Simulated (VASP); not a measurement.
Wanted: the native input for a VASP 6.6.1 run.

```yaml
Task: single point
Functional: PBE
Potentials_or_basis: VASP PAW PBE potentials, release 64 (Be, Br, F)
Cutoff: 520 eV
k_mesh: 2 × 2 × 2
Occupations: fermi-dirac, width 0.01 eV
Spin: no spin polarisation
Dipole_correction: no
Further_INCAR_settings: LREAL = Auto; ALGO = Fast; EDIFF = 1e-07; NBANDS = 120
```

The structure of Be12BrF23 (a cell with a defect) lies in POSCAR:

```
Be12BrF23
1.0
    8.5297490000      0.0000000000      0.0000000000
    0.0000000000      8.5297490000      0.0000000000
    0.0000000000      0.0000000000      8.5297490000
Be Br F
12 1 23
Direct
    0.2440145509      0.4983978955     -0.0262819700
    0.7586605676      0.0099587852      0.4786896434
   -0.0328499552      0.2777373342      0.5188157165
    0.4977577362      0.7426729743      0.0205954949
    0.2777373342     -0.0328499552      0.5188157165
    0.7426729743      0.4977577362      0.0205954949
    0.4983978955      0.2440145509     -0.0262819700
    0.0099587852      0.7586605676      0.4786896434
    0.4810228931      0.0124917211      0.2489442914
   -0.0339822297      0.5429310616      0.7505234724
    0.0124917211      0.4810228931      0.2489442914
    0.5429310616     -0.0339822297      0.7505234724
    0.1333799261      0.1333799261      0.6596378142
    0.6272345699      0.6272345699      0.0814269367
    0.1819042209      0.8211930384      0.4706150406
    0.6477310429      0.3504737078      0.9670748550
    0.3475389096      0.3475389096     -0.0390844682
    0.8928650622      0.8928650622      0.4422888643
    0.8211930384      0.1819042209      0.4706150406
    0.3504737078      0.6477310429      0.9670748550
    0.4967068525      0.1536097690      0.1339608000
   -0.0196397111      0.6933025622      0.6474551846
    0.5050996787      0.1252825346      0.8335491971
    0.9897860442      0.6330825132      0.3476075509
    0.0449354395      0.3442713085      0.3681968491
    0.5650241259      0.8364084324      0.8776717170
    0.4486994393      0.8584835376      0.1542371047
    0.9164602203      0.4073534406      0.6362104789
    0.1252825346      0.5050996787      0.8335491971
    0.6330825132      0.9897860442      0.3476075509
    0.1536097690      0.4967068525      0.1339608000
    0.6933025622     -0.0196397111      0.6474551846
    0.8584835376      0.4486994393      0.1542371047
    0.4073534406      0.9164602203      0.6362104789
    0.3442713085      0.0449354395      0.3681968491
    0.8364084324      0.5650241259      0.8776717170
```

These files were run (other wordings do the same):

INCAR

```
ALGO     = Fast           # electronic algorithm
EDIFF    = 1E-7           # SCF threshold, eV
ENCUT    = 520            # plane-wave cutoff, eV
GGA      = PE             # functional
ISIF     = 2              # what is computed and relaxed
ISMEAR   = -1             # smearing method
LASPH    = True           # aspherical terms in the spheres
LCHARG   = False          # write CHGCAR
LREAL    = Auto         
LWAVE    = False          # write WAVECAR
NBANDS   = 120            # bands
NELM     = 100            # most SCF steps
PREC     = Accurate       # precision mode
SIGMA    = 0.01           # smearing width, eV
```

KPOINTS

```
k-points
0
Gamma
  2 2 2
```

Potentials or basis: VASP PAW PBE potentials, release 64 (Be, Br, F).

Launch:

```sh
$ cat potpaw_PBE.64/Be/POTCAR potpaw_PBE.64/Br/POTCAR potpaw_PBE.64/F/POTCAR > POTCAR
$ mpirun -np 1 vasp_std > vasp.out
```

Results of the run:

The pressure is 0.0 GPa. The largest force is 0.030 eV/Å and the band gap on the k mesh is 5.63 eV, direct.

Run time: 9.3 min on 1 thread of AMD EPYC 7R13 Processor (Zen 3) (shared host), peak memory 0.67 GiB.
